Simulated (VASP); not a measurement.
H₄BrN (strained measured structure), PBE single-point calculation: the unnamed code's output and VASP's

```xyz
6
Lattice="4.2245 0.0000 0.0000 0.0000 4.2245 0.0000 0.0000 0.0000 3.9858" Properties=species:S:1:pos:R:3 pbc="T T T"
H     0.5987    0.5987    0.5903
H     0.5987    3.6258    3.3954
H     3.6258    3.6258    0.5903
H     3.6258    0.5987    3.3954
Br    2.1123    2.1123    1.9929
N     0.0000    0.0000    0.0000
```

The unnamed code printed

```
SCF 1 converged in 6 iterations: F = -3233.837358 eV  dr2 = 7.53e-9
  greatest PAW one-centre occupation: 0.913 electrons in one spin orbital (limit 2), on the Br atom at site 4 (counted from 0), in its partial waves of l = 0
NSCF: frozen V_eff on 4 k-points
SCF converged after 6 iterations
Free energy (F): -3233.837358 eV
Harris-Foulkes:  -3233.837358 eV  (|F-HF|=1.06e-9)
Internal energy: -3233.837358 eV  (E = F + TS)
E sigma→0 (E₀):  -3233.837358 eV
Fermi energy:    2.506048 eV
--- Per-component energies (eV) ---
  E_band       = -105.415782
  E_kinetic    = 319.564884
  E_local      = -678.017501  (includes V_loc(G=0)·N_el)
  E_nonlocal   = 122.839239
  E_hartree    = 194.599623
  E_xc         = -359.194179
  E_vxc        = -224.470612  (∫ρ·V_xc dr)
  E_paw        = -2377.059967  (= ΣΔE_a)
  E_vpaw       = -34.524771  (= ΣTr[D̂ρ^β])
  E_aug_tail   = -0.004750  (compensation charges beyond the density's cutoff)
  E_ewald      = -456.564707
  E_smearing   = -0.000000  (= −TS)
  E_closure    = -0.000000  (closes the sum)
  Σ components = -3233.837358   (vs F -3233.837358, Δ=0.00e0)
--- Forces (eV/Å), atoms counted from 1 ---
  atom   1  H      0.18973944     0.18973944     0.18595997
  atom   2  H      0.18973944    -0.18973944    -0.18595997
  atom   3  H     -0.18973944    -0.18973944     0.18595997
  atom   4  H     -0.18973944     0.18973944    -0.18595997
  atom   5  Br     0.00000000     0.00000000     0.00000000
  atom   6  N     -0.00000000     0.00000000     0.00000000
  max |Σ_I F_I| component: 5.55e-17 eV/Å
--- Stress (GPa, compression-positive) ---
       -0.261599       0.000000       0.000000
        0.000000      -0.261599      -0.000000
        0.000000      -0.000000       1.268985
  P = ⅓ Tr σ = 0.2486 GPa (2.486 kbar)
--- Band table (eV; the first three rows and the last of 40) ---
  k-point 0: bands = ["-18.1082", "-12.0156", "-7.3976", "-7.3976", "-7.2309", "0.3168", "0.3168", "0.6167", "4.2968", "7.3209", "7.7214", "9.5267", "10.0117"]
  k-point 1: bands = ["-18.0923", "-12.0070", "-7.3803", "-7.3803", "-7.2806", "0.0614", "0.3094", "0.3094", "4.9023", "7.5764", "8.3070", "9.6427", "9.8056"]
  k-point 2: bands = ["-18.0602", "-11.9916", "-7.3699", "-7.3456", "-7.3456", "-0.7709", "0.2922", "0.2922", "6.1104", "8.3388", "8.6960", "9.5166", "9.5166"]
  k-point 39: bands = ["-17.9899", "-11.7586", "-7.5155", "-7.5155", "-7.5069", "-0.7591", "-0.6522", "-0.6522", "8.0305", "8.0305", "8.1132", "9.8883", "9.8883"]
```

The two codes use different PAW datasets and cutoffs. VASP's cell holds 16 valence electrons and the unnamed code's 16. The unnamed code's stress includes a Pulay correction; VASP's doesn't.

Problem. What does VASP give for the same cell and level of theory?

Solution. gap between bands v and c 3.61 eV; least direct gap 3.69 eV; pressure 0.1 GPa; largest force 0.31 eV/Å.

From OUTCAR

```
k-points           NKPTS =     40   k-points in BZ     NKDIM =     40   number of bands    NBANDS=     17

   NELECT =      16.0000    total number of electrons

   dimension x,y,z NGX =    32 NGY =   32 NGZ =   30
   dimension x,y,z NGXF=    64 NGYF=   64 NGZF=   60

  energy-cutoff  :      520.00
  volume of cell :       71.13
      direct lattice vectors                 reciprocal lattice vectors
     4.224501528  0.000000000  0.000000000     0.236714318  0.000000000  0.000000000
     0.000000000  4.224501528  0.000000000     0.000000000  0.236714318  0.000000000
     0.000000000  0.000000000  3.985754815     0.000000000  0.000000000  0.250893506

 k-points in reciprocal lattice and weights: KPOINTS created by Atomic Simulation Env
   0.00000000  0.00000000  0.00000000       0.005
   0.16666667  0.00000000  0.00000000       0.019
   0.33333333  0.00000000  0.00000000       0.019
   0.50000000  0.00000000  0.00000000       0.009
   0.16666667  0.16666667  0.00000000       0.019
   0.33333333  0.16666667  0.00000000       0.037
   0.50000000  0.16666667  0.00000000       0.019
   0.33333333  0.33333333  0.00000000       0.019
   ...

 E-fermi :  -0.1846

 k-point     1 :       0.0000    0.0000    0.0000
  band No.  band energies     occupation
      1     -19.4478      2.00000
      2     -13.3562      2.00000
      3      -8.7370      2.00000
      4      -8.7370      2.00000
      5      -8.5705      2.00000
      6      -1.0245      2.00000
      7      -1.0245      2.00000
      8      -0.7246      2.00000
      9       2.9650      0.00000
     10       5.9770      0.00000
     11       6.3772      0.00000
     12       8.1843      0.00000
     13       8.6696      0.00000
     14       8.6696      0.00000
     15      12.8635      0.00000
     16      12.8635      0.00000
     17      13.2790      0.00000

 k-point     2 :       0.1667    0.0000    0.0000
  band No.  band energies     occupation
      1     -19.4375      2.00000
      2     -13.3625      2.00000
      3      -8.7465      2.00000
      4      -8.7241      2.00000
      5      -8.5610      2.00000
      6      -1.4663      2.00000
      7      -1.0502      2.00000
      8      -0.7381      2.00000
      9       3.5584      0.00000
     10       6.3777      0.00000
     11       6.6518      0.00000
     12       8.1389      0.00000
     13       8.5770      0.00000
     14       8.7251      0.00000
     15      11.8244      0.00000
     16      12.0972      0.00000
     17      12.4059      0.00000

 k-point     3 :       0.3333    0.0000    0.0000
  band No.  band energies     occupation
      1     -19.4165      2.00000
      2     -13.3764      2.00000
      3      -8.7596      2.00000
      4      -8.6977      2.00000
      5      -8.5417      2.00000
      6      -2.1476      2.00000
      7      -1.1028      2.00000
      8      -0.7663      2.00000
      9       4.7538      0.00000
     10       7.0008      0.00000
     11       7.1975      0.00000
     12       8.1266      0.00000
     13       8.4333      0.00000
     14       9.1138      0.00000
     15       9.9180      0.00000
     16      11.0758      0.00000
     17      11.4396      0.00000

 k-point     4 :       0.5000    0.0000    0.0000
  band No.  band energies     occupation
      1     -19.4060      2.00000
      2     -13.3839      2.00000
      3      -8.7636      2.00000
      4      -8.6844      2.00000
      5      -8.5322      2.00000
      6      -2.4319      2.00000
      7      -1.1297      2.00000
      8      -0.7810      2.00000
      9       5.7473      0.00000
     10       6.4910      0.00000
     11       8.1775      0.00000
     12       8.1848      0.00000
     13       8.3602      0.00000
     14       8.5058      0.00000
     15       9.6777      0.00000
     16      10.6579      0.00000
     17      10.9988      0.00000

 k-point     5 :       0.1667    0.1667    0.0000
  band No.  band energies     occupation
      1     -19.4278      2.00000
      2     -13.3592      2.00000
      3      -8.7960      2.00000
      4      -8.7017      2.00000
      5      -8.5499      2.00000
      6      -1.5824      2.00000
      7      -1.2622      2.00000
      8      -0.7397      2.00000
      9       4.0024      0.00000
     10       6.7910      0.00000
     11       6.8171      0.00000
     12       8.0387      0.00000
     13       8.3134      0.00000
     14       8.7446      0.00000
     15      10.8733      0.00000
     16      11.9900      0.00000
     17      12.4095      0.00000

 ...

  Total       -0.1956143     -0.1956143      0.4829693      0.0000000      0.0000000     -0.0000000
  in kB       -4.4060521     -4.4060521     10.8784889      0.0000000      0.0000000     -0.0000000
  external PRESSURE =       0.6887949 kB  Pullay stress =       0.0000000 kB

 POSITION                                       TOTAL-FORCE (eV/Angst)
 -----------------------------------------------------------------------------------
      0.59871      0.59871      0.59035         0.182002      0.182002      0.178385
      0.59871      3.62579      3.39541         0.182002     -0.182002     -0.178385
      3.62579      3.62579      0.59035        -0.182002     -0.182002      0.178385
      3.62579      0.59871      3.39541        -0.182002      0.182002     -0.178385
      2.11225      2.11225      1.99288         0.000000     -0.000000     -0.000000
      0.00000      0.00000      0.00000         0.000000     -0.000000     -0.000000
 -----------------------------------------------------------------------------------
    total drift:                                0.000000      0.000000      0.000000

  FREE ENERGIE OF THE ION-ELECTRON SYSTEM (eV)
  ---------------------------------------------------
  free  energy   TOTEN  =       -26.7361266702 eV

  energy  without entropy=      -26.7361266702  energy(sigma->0) =      -26.73612667
```

The PBE single point behind this (6 atoms in its input) needed 33 s of wall time on one MPI rank of Intel Xeon Platinum 8488C. Launch command: `mpirun -np 1 vasp_std`. The host was shared with other jobs.
